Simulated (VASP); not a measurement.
# ThPb3 (Pm-3m) in VASP: a series of runs, part 3 of 3

VASP 6.6.1. The steps go on from the part before.

### 5 Relaxation of cell and atoms, PBEsol

This run uses another cell than the first one, of 28.61 Å³/atom.

The input, INCAR:

```
PREC = Accurate
ENCUT = 600
EDIFF = 1E-6
ISMEAR = -1
SIGMA = 0.05
LREAL = F
LASPH = T
NELM = 100
ALGO = Normal
ISIF = 3
LWAVE = F
LCHARG = F
GGA = PS
IBRION = 2
NSW = 100
EDIFFG = -0.005
```

The input, KPOINTS:

```
regular mesh
0
Gamma
  7 7 7
```

The input, POSCAR:

```
ThPb3
1.0
    4.8550000000      0.0000000000      0.0000000000
    0.0000000000      4.8550000000      0.0000000000
    0.0000000000      0.0000000000      4.8550000000
Th Pb
1 3
Direct
    0.0000000000      0.0000000000      0.0000000000
    0.0000000000      0.5000000000      0.5000000000
    0.5000000000      0.0000000000      0.5000000000
    0.5000000000      0.5000000000      0.0000000000
```

Potentials or basis: VASP PAW PBE potentials, release 64 (Th, Pb_d).

Command:

```bash
> cat potpaw_PBE.64/Th/POTCAR potpaw_PBE.64/Pb_d/POTCAR > POTCAR
> mpirun -np 1 vasp_std > vasp.out
```

OUTCAR:

```text
PREC = Accurate
   ENCUT = 600
   EDIFF = 1E-6
   ISMEAR = -1
   LREAL = F
   LASPH = T
   NELM = 100
   ISIF = 3
   GGA = PS
   IBRION = 2
   NSW = 100
   EDIFFG = -0.005

 ion  position               nearest neighbor table
   1  0.000  0.000  0.000-   2 3.43   3 3.43   4 3.43   2 3.43   3 3.43   2 3.43   4 3.43   2 3.43
                             3 3.43   4 3.43   3 3.43   4 3.43
   2  0.000  0.500  0.500-   1 3.43   3 3.43   4 3.43   1 3.43   4 3.43   1 3.43   3 3.43   1 3.43
                             3 3.43   4 3.43   4 3.43   3 3.43
   3  0.500  0.000  0.500-   1 3.43   2 3.43   4 3.43   1 3.43   4 3.43   2 3.43   4 3.43   4 3.43
                             1 3.43   2 3.43   1 3.43   2 3.43
   4  0.500  0.500  0.000-   1 3.43   2 3.43   3 3.43   2 3.43   3 3.43   1 3.43   3 3.43   3 3.43
                             1 3.43   2 3.43   2 3.43   1 3.43

  LATTYP: Found a simple cubic cell.
 ALAT       =     4.8550000000

  Lattice vectors:

 A1 = (   4.8550000000,   0.0000000000,   0.0000000000)
 A2 = (   0.0000000000,   4.8550000000,   0.0000000000)
 A3 = (   0.0000000000,   0.0000000000,   4.8550000000)

Analysis of symmetry for initial positions (statically):
=====================================================================
 Subroutine PRICEL returns:
 Original cell was already a primitive cell.

 Routine SETGRP: Setting up the symmetry group for a
 simple cubic supercell.

 Subroutine GETGRP returns: Found 48 space group operations
 (whereof 48 operations were pure point group operations)
 out of a pool of 48 trial point group operations.

The static configuration has the point symmetry O_h .

Analysis of symmetry for dynamics (positions and initial velocities):
=====================================================================
 Subroutine PRICEL returns:
 Original cell was already a primitive cell.

 Routine SETGRP: Setting up the symmetry group for a
 simple cubic supercell.

 Subroutine GETGRP returns: Found 48 space group operations
 (whereof 48 operations were pure point group operations)
 out of a pool of 48 trial point group operations.

The dynamic configuration has the point symmetry O_h .

 Subroutine INISYM returns: Found 48 space group operations
 (whereof 48 operations are pure point group operations),
 and found     1 'primitive' translations

----------------------------------------------------------------------------------------

                                     Primitive cell

  volume of cell :     114.4373

  direct lattice vectors                    reciprocal lattice vectors
     4.855000000  0.000000000  0.000000000     0.205973223  0.000000000  0.000000000
     0.000000000  4.855000000  0.000000000     0.000000000  0.205973223  0.000000000
     0.000000000  0.000000000  4.855000000     0.000000000  0.000000000  0.205973223

  length of vectors
     4.855000000  4.855000000  4.855000000     0.205973223  0.205973223  0.205973223

  position of ions in fractional coordinates (direct lattice)
     0.000000000  0.000000000  0.000000000
     0.000000000  0.500000000  0.500000000
     0.500000000  0.000000000  0.500000000
     0.500000000  0.500000000  0.000000000

  ion indices of the primitive-cell ions
   primitive index   ion index
                 1           1
                 2           2
                 3           3
                 4           4

----------------------------------------------------------------------------------------

 KPOINTS: regular mesh

Automatic generation of k-mesh.
 Grid dimensions read from file:
 generate k-points for:    7    7    7

 Generating k-lattice:

  Cartesian coordinates                     Fractional coordinates (reciprocal lattice)
     0.029424746  0.000000000  0.000000000     0.142857143  0.000000000  0.000000000
     0.000000000  0.029424746  0.000000000     0.000000000  0.142857143  0.000000000
     0.000000000  0.000000000  0.029424746     0.000000000  0.000000000  0.142857143

  Length of vectors
     0.029424746  0.029424746  0.029424746

  Shift w.r.t. Gamma in fractional coordinates (k-lattice)
     0.000000000  0.000000000  0.000000000

 Subroutine IBZKPT returns following result:
 ===========================================

 Found     20 irreducible k-points:

 Following reciprocal coordinates:
            Coordinates               Weight
  0.000000  0.000000  0.000000      1.000000
  0.142857  0.000000  0.000000      6.000000
  0.285714  0.000000  0.000000      6.000000
  0.428571  0.000000  0.000000      6.000000
  0.142857  0.142857  0.000000     12.000000
  0.285714  0.142857  0.000000     24.000000
[... 12 lines left out ...]
  0.428571  0.428571  0.285714     24.000000
  0.428571  0.428571  0.428571      8.000000
   k-points           NKPTS =     20   k-points in BZ     NKDIM =     20   number of bands    NBANDS=     32
   number of dos      NEDOS =    301   number of ions     NIONS =      4
   total plane-waves  NPLWV =  64000
   dimension x,y,z NGX =    40 NGY =   40 NGZ =   40
   dimension x,y,z NGXF=    80 NGYF=   80 NGZF=   80
   ions per type =               1   3
   NGX,Y,Z   is equivalent  to a cutoff of  13.70, 13.70, 13.70 a.u.
   NGXF,Y,Z  is equivalent  to a cutoff of  27.39, 27.39, 27.39 a.u.
 SYSTEM =  unknown system
   PREC   = accura    normal or accurate (medium, high low for compatibility)
   ISTART =      0    job   : 0-new  1-cont  2-samecut
   ICHARG =      2    charge: 1-file 2-atom 10-const
   ISPIN  =      1    spin polarized calculation?
   LNONCOLLINEAR =      F non collinear calculations
   LSORBIT =      F    spin-orbit coupling
   LASPH  =      T    aspherical Exc in radial PAW
   ENCUT  =  600.0 eV  44.10 Ry    6.64 a.u.   9.70  9.70  9.70*2*pi/ulx,y,z
   NELM   =    100;   NELMIN=  2; NELMDL= -5     # of ELM steps
   EDIFF  = 0.1E-05   stopping-criterion for ELM
   LREAL  =      F    real-space projection
   EDIFFG = -.5E-02   stopping-criterion for IOM
   NSW    =    100    number of steps for IOM
   IBRION =      2    ionic relax: 0-MD 1-quasi-New 2-CG
   NFREE  =      1    steps in history (QN), initial steepest desc. (CG)
   ISIF   =      3    stress and relaxation
   ISYM   =      2    0-nonsym 1-usesym 2-fastsym
   POTIM  = 0.5000    time-step for ionic-motion
   TEBEG  =    0.0;   TEEND  =   0.0 temperature during run
   PSTRESS=    0.0 pullay stress
   NELECT =      54.0000    total number of electrons
   NUPDOWN=      -1.0000    fix difference up-down
   EMIN   =  10.00;   EMAX   =-10.00  energy-range for DOS
   EFERMI =   0.00;   METHOD = LEGACY
   ISMEAR =    -1;   SIGMA  =   0.05  broadening in eV -4-tet -1-fermi 0-gaus
   EFERMI_NEDOS =   21; number of points for ismear=-14 and -15
   IALGO  =     38    algorithm
   IMIX   =      4    mixing-type and parameters
     AMIX     =   0.40;   BMIX     =  1.00
     AMIX_MAG =   1.60;   BMIX_MAG =  1.00
  volume/ion in A,a.u.               =      28.61       193.07
  Fermi-wavevector in a.u.,A,eV,Ry     =   1.274530  2.408513 22.101680  1.624428
  Thomas-Fermi vector in A             =   2.407293
   LORBIT       =      0    0 simple, 1 ext, 2 COOP (PROOUT), +10 PAW based schemes
   GGA     = PS    functional components
   LHFCALC =     F    Hartree Fock is set to
   AEXX    =    0.0000 exact exchange contribution
   IVDW    =     0    specifies the selected vdW correction
   LEPSILON=     F    determine dielectric tensor
   LRPA    =     F    only Hartree local field effects (RPA)
 conjugate gradient relaxation of ions
 non-spin polarized calculation
  energy-cutoff  :      600.00
  volume of cell :      114.44
 maximum number of plane-waves:      3887
 NGX is ok and might be reduce to    40
   NGX = 19   NGY = 19   NGZ = 19

--------------------------------------- Ionic step        1  -------------------------------------------

 number of electron      54.0000001 magnetization

 Free energy of the ion-electron system (eV)
  ---------------------------------------------------
  ext. energy  EPLUGINS =         0.00000000
  ---------------------------------------------------
  free energy    TOTEN  =       -21.20725248 eV

  energy without entropy =      -21.18075274  energy(sigma->0) =      -21.19400261

------------------------ aborting loop because EDIFF is reached ----------------------------------------

  FORCE on cell =-STRESS in cart. coord.  units (eV):
  Direction    XX          YY          ZZ          XY          YZ          ZX
  --------------------------------------------------------------------------------------
  -------------------------------------------------------------------------------------
  Total       -0.6110250     -0.6110250     -0.6110250     -0.0000000     -0.0000000     -0.0000000
  in kB       -8.5546417     -8.5546417     -8.5546417     -0.0000000     -0.0000000     -0.0000000
  external PRESSURE =      -8.5546417 kB  Pullay stress =       0.0000000 kB
[... 61 lines left out ...]
  energy  without entropy=      -21.1834598636  energy(sigma->0) =      -21.19635334

--------------------------------------- Ionic step        3  -------------------------------------------

 number of electron      54.0000012 magnetization

 Free energy of the ion-electron system (eV)
  ---------------------------------------------------
  ext. energy  EPLUGINS =         0.00000000
  ---------------------------------------------------
  free energy    TOTEN  =       -21.21125984 eV

  energy without entropy =      -21.18518777  energy(sigma->0) =      -21.19822381

 E-fermi :   8.4347     XC(G=0): -10.9447

 val. band max:        8.4226750846   @ k =   0.4286   0.1429   0.1429
 cond. band min:       8.5031730895   @ k =   0.4286   0.2857   0.1429
 fundamental gap:      0.0804980050
 Fermi energy:         8.4346621358

 k-point     1 :       0.0000    0.0000    0.0000
  band No.  band energies     occupation
      1     -31.8109      2.00000
      2      -9.7480      2.00000
      3      -9.7480      2.00000
      4      -9.7480      2.00000
      5      -8.7021      2.00000
      6      -8.7021      2.00000
[... 720 lines left out ...]
  FREE ENERGIE OF THE ION-ELECTRON SYSTEM (eV)
  ---------------------------------------------------
  free  energy   TOTEN  =       -21.2112598358 eV

  energy  without entropy=      -21.1851877745  energy(sigma->0) =      -21.19822381

 reached required accuracy - stopping structural energy minimisation
```

OSZICAR:

```text
N       E                     dE             d eps       ncg     rms          rms(c)
DAV:   1     0.699064178953E+03    0.69906E+03   -0.28555E+04  1280   0.223E+03
DAV:   2     0.761324462597E+02   -0.62293E+03   -0.61651E+03  1280   0.542E+02
DAV:   3    -0.174576440969E+02   -0.93590E+02   -0.93082E+02  1784   0.228E+02
[... 29 lines left out ...]
DAV:   4    -0.212112172846E+02    0.22014E-04   -0.19352E-03  2256   0.325E-01    0.113E-01
DAV:   5    -0.212112429871E+02   -0.25702E-04   -0.10989E-04  2104   0.569E-02    0.465E-02
DAV:   6    -0.212112587329E+02   -0.15746E-04   -0.11945E-04  2264   0.658E-02    0.755E-03
DAV:   7    -0.212112595157E+02   -0.78289E-06   -0.11440E-05  1696   0.180E-02    0.152E-02
DAV:   8    -0.212112598358E+02   -0.32008E-06   -0.34144E-07  1072   0.568E-03
   3 F= -.21211260E+02 E0= -.21198224E+02  d E =-.400735E-02
```

Wall time 1.9 min (1 thread of Intel Xeon 6975P-C (Granite Rapids), shared host); peak memory 0.3 GiB.

Results:

```yaml
Free_energy: -21.2113 eV
Relaxed_volume: 28.24 Å³/atom
Relaxed_cell: a = 4.834 Å, b = 4.834 Å, c = 4.834 Å, α = 90.00°, β = 90.00°, γ = 90.00°
Space_group_after_relaxing_to_0.1_Å: Pm-3m (No. 221)
Energy_gained_by_relaxing: 1.0 meV/atom
Ionic_steps: 3
Pressure_after_relaxing: 0.0 GPa
Band_gap_on_the_k_mesh: zero (bands 27 and 28 overlap by 1.66 eV)
```

The path:
| step | energy change (eV) | largest force (eV/Å) | pressure (GPa) | volume (Å³) |
| --- | --- | --- | --- | --- |
| 1 | 0.0000 | 0.0000 | -0.86 | 114.44 |
| 2 | -0.0020 | 0.0000 | 0.62 | 111.93 |
| 3 | -0.0040 | 0.0000 | 0.01 | 112.96 |

Final structure:
```yaml
crystal:
  lattice:
    - [4.83399, 0.00000, 0.00000]
    - [0.00000, 4.83399, 0.00000]
    - [0.00000, 0.00000, 4.83399]
  atoms:
    - { symbol: Th, position: [0.00000, 0.00000, 0.00000] }
    - { symbol: Pb, position: [0.00000, 0.50000, 0.50000] }
    - { symbol: Pb, position: [0.50000, 0.00000, 0.50000] }
    - { symbol: Pb, position: [0.50000, 0.50000, 0.00000] }
```

Caveat: the PAW data sets were made with another functional, which shifts forces and pressure a little; spin-orbit coupling is left out, which moves the levels of the heavy elements.

### 6 The runs side by side

```tsv
task	cell	cutoff (eV)	gap on the mesh (eV)	pressure (GPa)
single point	a = 4.833 Å, 4 atoms	520	none	0.0
relaxation of cell and atoms	relaxed from a = 4.855 Å, 4 atoms	600	none	0.0
single point	a = 4.834 Å, 4 atoms	520	none	-0.1
```

Alike in all rows: level PBEsol; potentials or basis VASP PAW PBE potentials, release 64 (Th, Pb_d); no spin polarisation; k mesh 7 × 7 × 7; smearing fermi-dirac 0.05 eV.

Caveats: the PAW data sets were made with another functional, which shifts forces and pressure a little; spin-orbit coupling is left out, which moves the levels of the heavy elements.

Absolute energies hang on the potentials; compare differences alone.
